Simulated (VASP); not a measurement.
**GW on AlP: a test of the settings**

Aim: test the GW correction to the gap of AlP. The starting structure is a computed structure from the Materials Project. Cell and atoms stay as given.

Method: GW on LDA orbitals, with plane waves and PAW data sets made for GW, in VASP 6.6.1.

### Step 1. Starting point

Symmetry: F-43m, No. 216, cubic system. Conventional cell: a = 5.473 Å, b = 5.473 Å, c = 5.473 Å, α = 90.00°, β = 90.00°, γ = 90.00°. Nearest to P lie 4 Al at 2.37 Å. Nearest to Al lie 4 P at 2.37 Å. Farther neighbours are not listed.

Structure file:

```xyz
2
Lattice="0.0000 2.7365 2.7365 2.7365 0.0000 2.7365 2.7365 2.7365 0.0000" Properties=species:S:1:pos:R:3 pbc="T T T"
P     1.3682    1.3682    1.3682
Al    0.0000    0.0000    0.0000
```

### Step 2. G0W0 (response cutoff 100 eV, 4×4×4 mesh)

It reads the orbitals and their derivatives (WAVECAR and WAVEDER) of a run with the empty bands, which follows a ground-state run; neither is shown.

INCAR

```
SYSTEM = AlP
PREC = Accurate
ENCUT = 300
ISMEAR = 0
SIGMA = 0.01
LREAL = .FALSE.
GGA = CA
NBANDS = 96
ALGO = EVGW0
NELMGW = 1
ENCUTGW = 100
NOMEGA = 40
PRECFOCK = Fast
NBANDSGW = 16
LWAVE = .FALSE.
LCHARG = .FALSE.
```

POSCAR

```
AlP
1.0
    0.0000000000      2.7364837130      2.7364837130
    2.7364837130      0.0000000000      2.7364837130
    2.7364837130      2.7364837130      0.0000000000
P Al
1 1
Direct
    0.2500000000      0.2500000000      0.2500000000
    0.0000000000      0.0000000000      0.0000000000
```

KPOINTS

```
Automatic mesh
0
Gamma
4 4 4
0 0 0
```

Potentials, in the order of the species: P_GW and Al_GW (LDA family, release 64).

The run is started by

```sh
> mpirun -np 8 vasp_std
```

Output:

```text
[banner, memory and clock lines left out]
running    8 mpi-ranks, on    1 nodes
 distrk:  each k-point on    8 cores,    1 groups
 distr:  one band on    1 cores,    8 groups

 POSCAR found type information on POSCAR P Al
 POSCAR found :  2 types and       2 ions
|                                                                             |
|           W    W    AA    RRRRR   N    N  II  N    N   GGGG   !!!           |
|           W    W   A  A   R    R  NN   N  II  NN   N  G    G  !!!           |
|           W    W  A    A  R    R  N N  N  II  N N  N  G       !!!           |
|           W WW W  AAAAAA  RRRRR   N  N N  II  N  N N  G  GGG   !            |
|           WW  WW  A    A  R   R   N   NN  II  N   NN  G    G                |
|           W    W  A    A  R    R  N    N  II  N    N   GGGG   !!!           |
|                                                                             |
|     For optimal performance we recommend to set                             |
|       NCORE = 2 up to number-of-cores-per-socket                            |
|     NCORE specifies how many cores store one orbital (NPAR=cpu/NCORE).      |
|     This setting can greatly improve the performance of VASP for DFT.       |
|     The default, NCORE=1 might be grossly inefficient on modern             |
|     multi-core architectures or massively parallel machines. Do your        |
|     Unfortunately you need to use the default for GW and RPA                |
|     calculations (for HF NCORE is supported but not extensively tested      |
|     yet).                                                                   |
|                                                                             |

|                                                                             |
|           W    W    AA    RRRRR   N    N  II  N    N   GGGG   !!!           |
|           W    W   A  A   R    R  NN   N  II  NN   N  G    G  !!!           |
|           W    W  A    A  R    R  N N  N  II  N N  N  G       !!!           |
|           W WW W  AAAAAA  RRRRR   N  N N  II  N  N N  G  GGG   !            |
|           WW  WW  A    A  R   R   N   NN  II  N   NN  G    G                |
|           W    W  A    A  R    R  N    N  II  N    N   GGGG   !!!           |
|                                                                             |
|     The default for ENCUTGWSOFT is different in this version of VASP.       |
|     please manually set ENCUTGWSOFT =100 in the INCAR file.                 |
|                                                                             |

 LDA part: xc-table for (Slater(with rela. corr.)+CA(PZ))
 , standard interpolation
 found WAVECAR, reading the header
 POSCAR, INCAR and KPOINTS ok, starting setup
 FFT: planning ... GRIDC
 FFT: planning ... GRID_SOFT
 FFT: planning ... GRID
 reading WAVECAR
 the WAVECAR file was read successfully
 initial charge from wavefunction
 available memory per node:     53.74 GB, setting MAXMEM to     55026

 The Fermi energy was updated, please check that it is located mid-gap
 values below the HOMO (VB) or above the LUMO (CB) will cause erroneous energies
 E-fermi :   4.4647

 calculate exact exchange contribution
 the WAVEDER file was read successfully
energies w=
    0.000    0.000    0.592    0.000    1.180    0.000    1.762    0.000
    2.334    0.000    2.895    0.000    3.443    0.000    3.980    0.000
    4.504    0.000    5.018    0.000    5.523    0.000    6.021    0.000
    6.514    0.000    7.005    0.000    7.497    0.000    7.993    0.000
    8.496    0.000    9.011    0.000    9.541    0.000   10.092    0.000
   10.668    0.000   11.277    0.000   11.928    0.000   12.629    0.000
   13.393    0.000   14.234    0.000   15.173    0.000   16.236    0.000
   17.456    0.000   18.879    0.000   20.574    0.000   22.633    0.000
   25.199    0.000   28.498    0.000   32.903    0.000   39.082    0.000
   48.370    0.000   63.849    0.000   94.635    0.000  184.803    0.000
 responsefunction array rank=     104
 LDA part: xc-table for (Slater(with rela. corr.)+CA(PZ))
 , standard interpolation

 min. memory requirement per mpi rank     63.5 MB, per node    508.1 MB

 allocating   5 responsefunctions rank=   104
 shmem allocating  40 responsefunctions rank=   104
 response function shared by NCSHMEM nodes    1
 Doing            5  frequencies on each core in blocks of           40
NQ=   1    0.0000    0.0000    0.0000,
|.........|.........|.........|.........|.........|.........|.........|.........
 performed         71000 updates of chi_q(r,r)
 total number of BLAS operations          4.54 Gflops
NQ=   2    0.2500    0.0000    0.0000,
|.........|.........|.........|.........|.........|.........|.........|.........
 performed        228000 updates of chi_q(r,r)
 total number of BLAS operations         15.93 Gflops
NQ=   3    0.5000    0.0000    0.0000,
|.........|.........|.........|.........|.........|.........|.........|.........
 performed        361000 updates of chi_q(r,r)
 total number of BLAS operations         24.55 Gflops
NQ=   4    0.2500    0.2500    0.0000,
|.........|.........|.........|.........|.........|.........|.........|.........
 performed        518000 updates of chi_q(r,r)
 total number of BLAS operations         33.46 Gflops
NQ=   5    0.5000    0.2500    0.0000,
|.........|.........|.........|.........|.........|.........|.........|.........
 performed        743000 updates of chi_q(r,r)
 total number of BLAS operations         49.38 Gflops
NQ=   6   -0.2500    0.2500    0.0000,
|.........|.........|.........|.........|.........|.........|.........|.........
 performed        943000 updates of chi_q(r,r)
 total number of BLAS operations         63.27 Gflops
NQ=   7    0.5000    0.5000    0.0000,
|.........|.........|.........|.........|.........|.........|.........|.........
 performed       1057000 updates of chi_q(r,r)
 total number of BLAS operations         71.03 Gflops
NQ=   8   -0.2500    0.5000    0.2500,
|.........|.........|.........|.........|.........|.........|.........|.........
 performed       1208000 updates of chi_q(r,r)
 total number of BLAS operations         83.16 Gflops
 resolving degeneracies of screened two electron integrals

 calculate QP shifts <psi_nk| G(iteration)W_0 |psi_nk>: iteration 1
 entering main loop
```

Run time: 8.2 s. Hardware: 8 MPI ranks of Intel Xeon Platinum 8488C (Sapphire Rapids), shared host; peak memory 1 GiB; 52 s of CPU time.

The logs omit lines about the potential files and the build; timing stands in the text.

OUTCAR, selected parts (step 2):

```text
ion  position               nearest neighbor table
   1  0.250  0.250  0.250-   2 2.37   2 2.37   2 2.37   2 2.37
   2  0.000  0.000  0.000-   1 2.37   1 2.37   1 2.37   1 2.37

  LATTYP: Found a face centered cubic cell.
 ALAT       =     5.4729674260

 Subroutine GETGRP returns: Found 24 space group operations
 (whereof 24 operations were pure point group operations)

The static configuration has the point symmetry T_d .

 Found      8 irreducible k-points:

   k-points           NKPTS =      8   k-points in BZ     NKDIM =     64   number of bands    NBANDS=     96

   dimension x,y,z NGX =    24 NGY =   24 NGZ =   24
   dimension x,y,z NGXF=    48 NGYF=   48 NGZF=   48

   ENCUT  =  300.0 eV  22.05 Ry    4.70 a.u.   5.47  5.47  5.47*2*pi/ulx,y,z

   NELECT =       8.0000    total number of electrons

  energy-cutoff  :      300.00
  volume of cell :       40.98
      direct lattice vectors                 reciprocal lattice vectors
     0.000000000  2.736483713  2.736483713    -0.182716235  0.182716235  0.182716235
     2.736483713  0.000000000  2.736483713     0.182716235 -0.182716235  0.182716235
     2.736483713  2.736483713  0.000000000     0.182716235  0.182716235 -0.182716235

 k-points in reciprocal lattice and weights: Automatic mesh
   0.00000000  0.00000000  0.00000000       0.016
   0.25000000  0.00000000  0.00000000       0.125
   0.50000000  0.00000000  0.00000000       0.062
   0.25000000  0.25000000  0.00000000       0.094
   0.50000000  0.25000000  0.00000000       0.375
  -0.25000000  0.25000000  0.00000000       0.188
   0.50000000  0.50000000  0.00000000       0.047
  -0.25000000  0.50000000  0.25000000       0.094

 E-fermi :   4.4647

 QP shifts <psi_nk| G(iteration)W_0 |psi_nk>: iteration 1
 for sc-GW calculations column KS-energies equals QP-energies in previous step
 and V_xc(KS)=  KS-energies - (<T + V_ion + V_H > + <T+V_H+V_ion>^1  + <V_x>^1)
 k-point   1 :       0.0000    0.0000    0.0000
  band No.  KS-energies  QP-energies   sigma(KS)   V_xc(KS)     V^pw_x(r,r')   Z            occupation Imag(sigma)
      1      -7.7217      -8.1665     -11.8453     -11.1743     -18.3474       0.6629       2.0000       1.3175
      2       3.7531       3.3399     -12.6205     -12.0738     -14.0813       0.7559       2.0000       0.0954
      3       3.7531       3.3399     -12.6205     -12.0738     -14.0813       0.7559       2.0000       0.0954
      4       3.7531       3.3399     -12.6205     -12.0738     -14.0813       0.7559       2.0000       0.0954
      5       6.7930       7.3863      -9.7156     -10.4902      -5.5607       0.7660       0.0000      -0.0990
      6       8.1825       8.7372      -9.1469      -9.8798      -4.8183       0.7569       0.0000      -0.1106
      7       8.1825       8.7372      -9.1469      -9.8798      -4.8183       0.7569       0.0000      -0.1106
      8       8.1825       8.7372      -9.1469      -9.8798      -4.8183       0.7569       0.0000      -0.1106
    ...

 k-point   2 :       0.2500    0.0000    0.0000
  band No.  KS-energies  QP-energies   sigma(KS)   V_xc(KS)     V^pw_x(r,r')   Z            occupation Imag(sigma)
      1      -7.0630      -7.4925     -11.9918     -11.3656     -18.2783       0.6858       2.0000       1.2199
      2       0.5419       0.0509     -11.6176     -10.9429     -14.0309       0.7277       2.0000       0.1612
      3       3.3065       2.8725     -12.4306     -11.8546     -13.9924       0.7533       2.0000       0.0993
      4       3.3065       2.8725     -12.4306     -11.8546     -13.9924       0.7533       2.0000       0.0993
      5       6.8817       7.4293      -9.2589      -9.9723      -5.1700       0.7676       0.0000      -0.0958
      6       8.7740       9.3207      -9.1573      -9.8831      -4.6604       0.7533       0.0000      -0.1254
      7       8.7740       9.3207      -9.1573      -9.8831      -4.6604       0.7533       0.0000      -0.1254
      8      10.4720      11.0197      -9.9190     -10.6600      -5.0141       0.7392       0.0000      -0.1837
    ...

 k-point   3 :       0.5000    0.0000    0.0000
  band No.  KS-energies  QP-energies   sigma(KS)   V_xc(KS)     V^pw_x(r,r')   Z            occupation Imag(sigma)
      1      -6.0333      -6.4173     -12.4345     -11.8803     -18.3984       0.6929       2.0000       1.0511
      2      -1.8198      -2.3562     -10.9345     -10.1640     -14.4133       0.6963       2.0000       0.3089
      3       2.9847       2.5260     -12.3798     -11.7707     -14.0734       0.7532       2.0000       0.1045
      4       2.9847       2.5260     -12.3798     -11.7707     -14.0734       0.7532       2.0000       0.1045
      5       6.3680       6.9016      -9.2499      -9.9429      -5.3012       0.7700       0.0000      -0.0876
      6       8.4500       8.9597      -8.8367      -9.5069      -4.4294       0.7605       0.0000      -0.1192
      7       8.4500       8.9597      -8.8367      -9.5069      -4.4294       0.7605       0.0000      -0.1192
      8      11.7762      12.0395      -8.1654      -8.5193      -2.8131       0.7440       0.0000      -0.2947
    ...

 k-point   4 :       0.2500    0.2500    0.0000
  band No.  KS-energies  QP-energies   sigma(KS)   V_xc(KS)     V^pw_x(r,r')   Z            occupation Imag(sigma)
      1      -6.8365      -7.2505     -12.0334     -11.4296     -18.2508       0.6856       2.0000       1.1807
      2       0.8255       0.3722     -11.9332     -11.3105     -14.2518       0.7278       2.0000       0.1543
      3       2.4525       1.9729     -12.0337     -11.3927     -13.8241       0.7483       2.0000       0.1102
      4       2.4525       1.9729     -12.0337     -11.3927     -13.8241       0.7483       2.0000       0.1102
      5       6.4571       6.8963      -8.6377      -9.2071      -4.6811       0.7714       0.0000      -0.0924
      6       7.6800       8.1509      -8.8744      -9.4885      -4.6354       0.7669       0.0000      -0.1093
      7      10.6888      11.2758      -9.7595     -10.5576      -4.7570       0.7355       0.0000      -0.1894
      8      10.6888      11.2758      -9.7595     -10.5576      -4.7570       0.7355       0.0000      -0.1894
    ...

[... 4 further parts left out ...]
```

G0W0 (response cutoff 100 eV, 4×4×4 mesh): the quasiparticle gap on this mesh is 2.160 eV, +0.736 eV from the LDA gap on the same points, with 96 bands.

### Step 3. G0W0 (response cutoff 160 eV, 4×4×4 mesh)

It reads the orbitals and their derivatives (WAVECAR and WAVEDER) of a run with the empty bands, which follows a ground-state run; neither is shown.

Edit INCAR of step 2 so:

```diff
@@ -7,6 +7,6 @@
 GGA = CA
-NBANDS = 96
+NBANDS = 192
 ALGO = EVGW0
 NELMGW = 1
-ENCUTGW = 100
+ENCUTGW = 160
 NOMEGA = 40
```

POSCAR is that of step 2.

KPOINTS is that of step 2.

The run is started by

```sh
> mpirun -np 8 vasp_std
```

Output:

```text
[banner, memory and clock lines left out]
running    8 mpi-ranks, on    1 nodes
[...]
[... a notice as in an earlier step ...]

|                                                                             |
|           W    W    AA    RRRRR   N    N  II  N    N   GGGG   !!!           |
|           W    W   A  A   R    R  NN   N  II  NN   N  G    G  !!!           |
|           W    W  A    A  R    R  N N  N  II  N N  N  G       !!!           |
|           W WW W  AAAAAA  RRRRR   N  N N  II  N  N N  G  GGG   !            |
|           WW  WW  A    A  R   R   N   NN  II  N   NN  G    G                |
|           W    W  A    A  R    R  N    N  II  N    N   GGGG   !!!           |
|                                                                             |
|     The default for ENCUTGWSOFT is different in this version of VASP.       |
|     please manually set ENCUTGWSOFT =160 in the INCAR file.                 |
|                                                                             |

[...]
total number of BLAS operations        191.57 Gflops
NQ=   4    0.2500    0.2500    0.0000,
|.........|.........|.........|.........|.........|.........|.........|.........
 performed       1047000 updates of chi_q(r,r)
 total number of BLAS operations        272.03 Gflops
NQ=   5    0.5000    0.2500    0.0000,
|.........|.........|.........|.........|.........|.........|.........|.........
 performed       1499000 updates of chi_q(r,r)
 total number of BLAS operations        400.01 Gflops
NQ=   6   -0.2500    0.2500    0.0000,
|.........|.........|.........|.........|.........|.........|.........|.........
 performed       1902000 updates of chi_q(r,r)
 total number of BLAS operations        518.99 Gflops
NQ=   7    0.5000    0.5000    0.0000,
|.........|.........|.........|.........|.........|.........|.........|.........
 performed       2133000 updates of chi_q(r,r)
 total number of BLAS operations        585.83 Gflops
NQ=   8   -0.2500    0.5000    0.2500,
|.........|.........|.........|.........|.........|.........|.........|.........
 performed       2438000 updates of chi_q(r,r)
 total number of BLAS operations        683.47 Gflops
 resolving degeneracies of screened two electron integrals

 calculate QP shifts <psi_nk| G(iteration)W_0 |psi_nk>: iteration 1
 entering main loop
[key lines of the parts left out:]
E-fermi :   4.4647
```

The job ended after 16 s (8 MPI ranks; peak memory 1.3 GiB).

From OUTCAR (step 3):

```text
 QP shifts <psi_nk| G(iteration)W_0 |psi_nk>: iteration 1
 for sc-GW calculations column KS-energies equals QP-energies in previous step
 and V_xc(KS)=  KS-energies - (<T + V_ion + V_H > + <T+V_H+V_ion>^1  + <V_x>^1)
 k-point   1 :       0.0000    0.0000    0.0000
  band No.  KS-energies  QP-energies   sigma(KS)   V_xc(KS)     V^pw_x(r,r')   Z            occupation Imag(sigma)
      1      -7.7217      -8.2913     -12.0320     -11.1743     -18.3474       0.6641       2.0000       1.2617
      2       3.7531       3.1539     -12.8679     -12.0738     -14.0813       0.7545       2.0000       0.0404
      3       3.7531       3.1539     -12.8679     -12.0738     -14.0813       0.7545       2.0000       0.0404
      4       3.7531       3.1539     -12.8679     -12.0738     -14.0813       0.7545       2.0000       0.0404
      5       6.7930       7.2487      -9.8927     -10.4902      -5.5607       0.7628       0.0000      -0.1273
      6       8.1825       8.6419      -9.2718      -9.8798      -4.8183       0.7557       0.0000      -0.1360
      7       8.1825       8.6419      -9.2718      -9.8798      -4.8183       0.7557       0.0000      -0.1360
      8       8.1825       8.6419      -9.2718      -9.8798      -4.8183       0.7557       0.0000      -0.1360
    ...

[... 1 part as in an earlier step ...]

[... 2 further parts left out ...]
[key lines of the parts left out:]
E-fermi :   4.4647
```

G0W0 (response cutoff 160 eV, 4×4×4 mesh): the quasiparticle gap on this mesh is 2.281 eV, +0.858 eV from the LDA gap on the same points, with 192 bands.

[end of part 1 of 3]

[Lines on the potential files, build, host, timing and source positions are cut from VASP's logs without a mark.]

[Logs are printed without paths, hosts, clocks, repeated set-up lines and the standing remarks that a program may print on its own settings, such as how far it seeks lower states.]

[Hosts, paths, dates, database ids (printed as entryN), source tags and the programs' standing remarks are cut or masked in the printed files.]
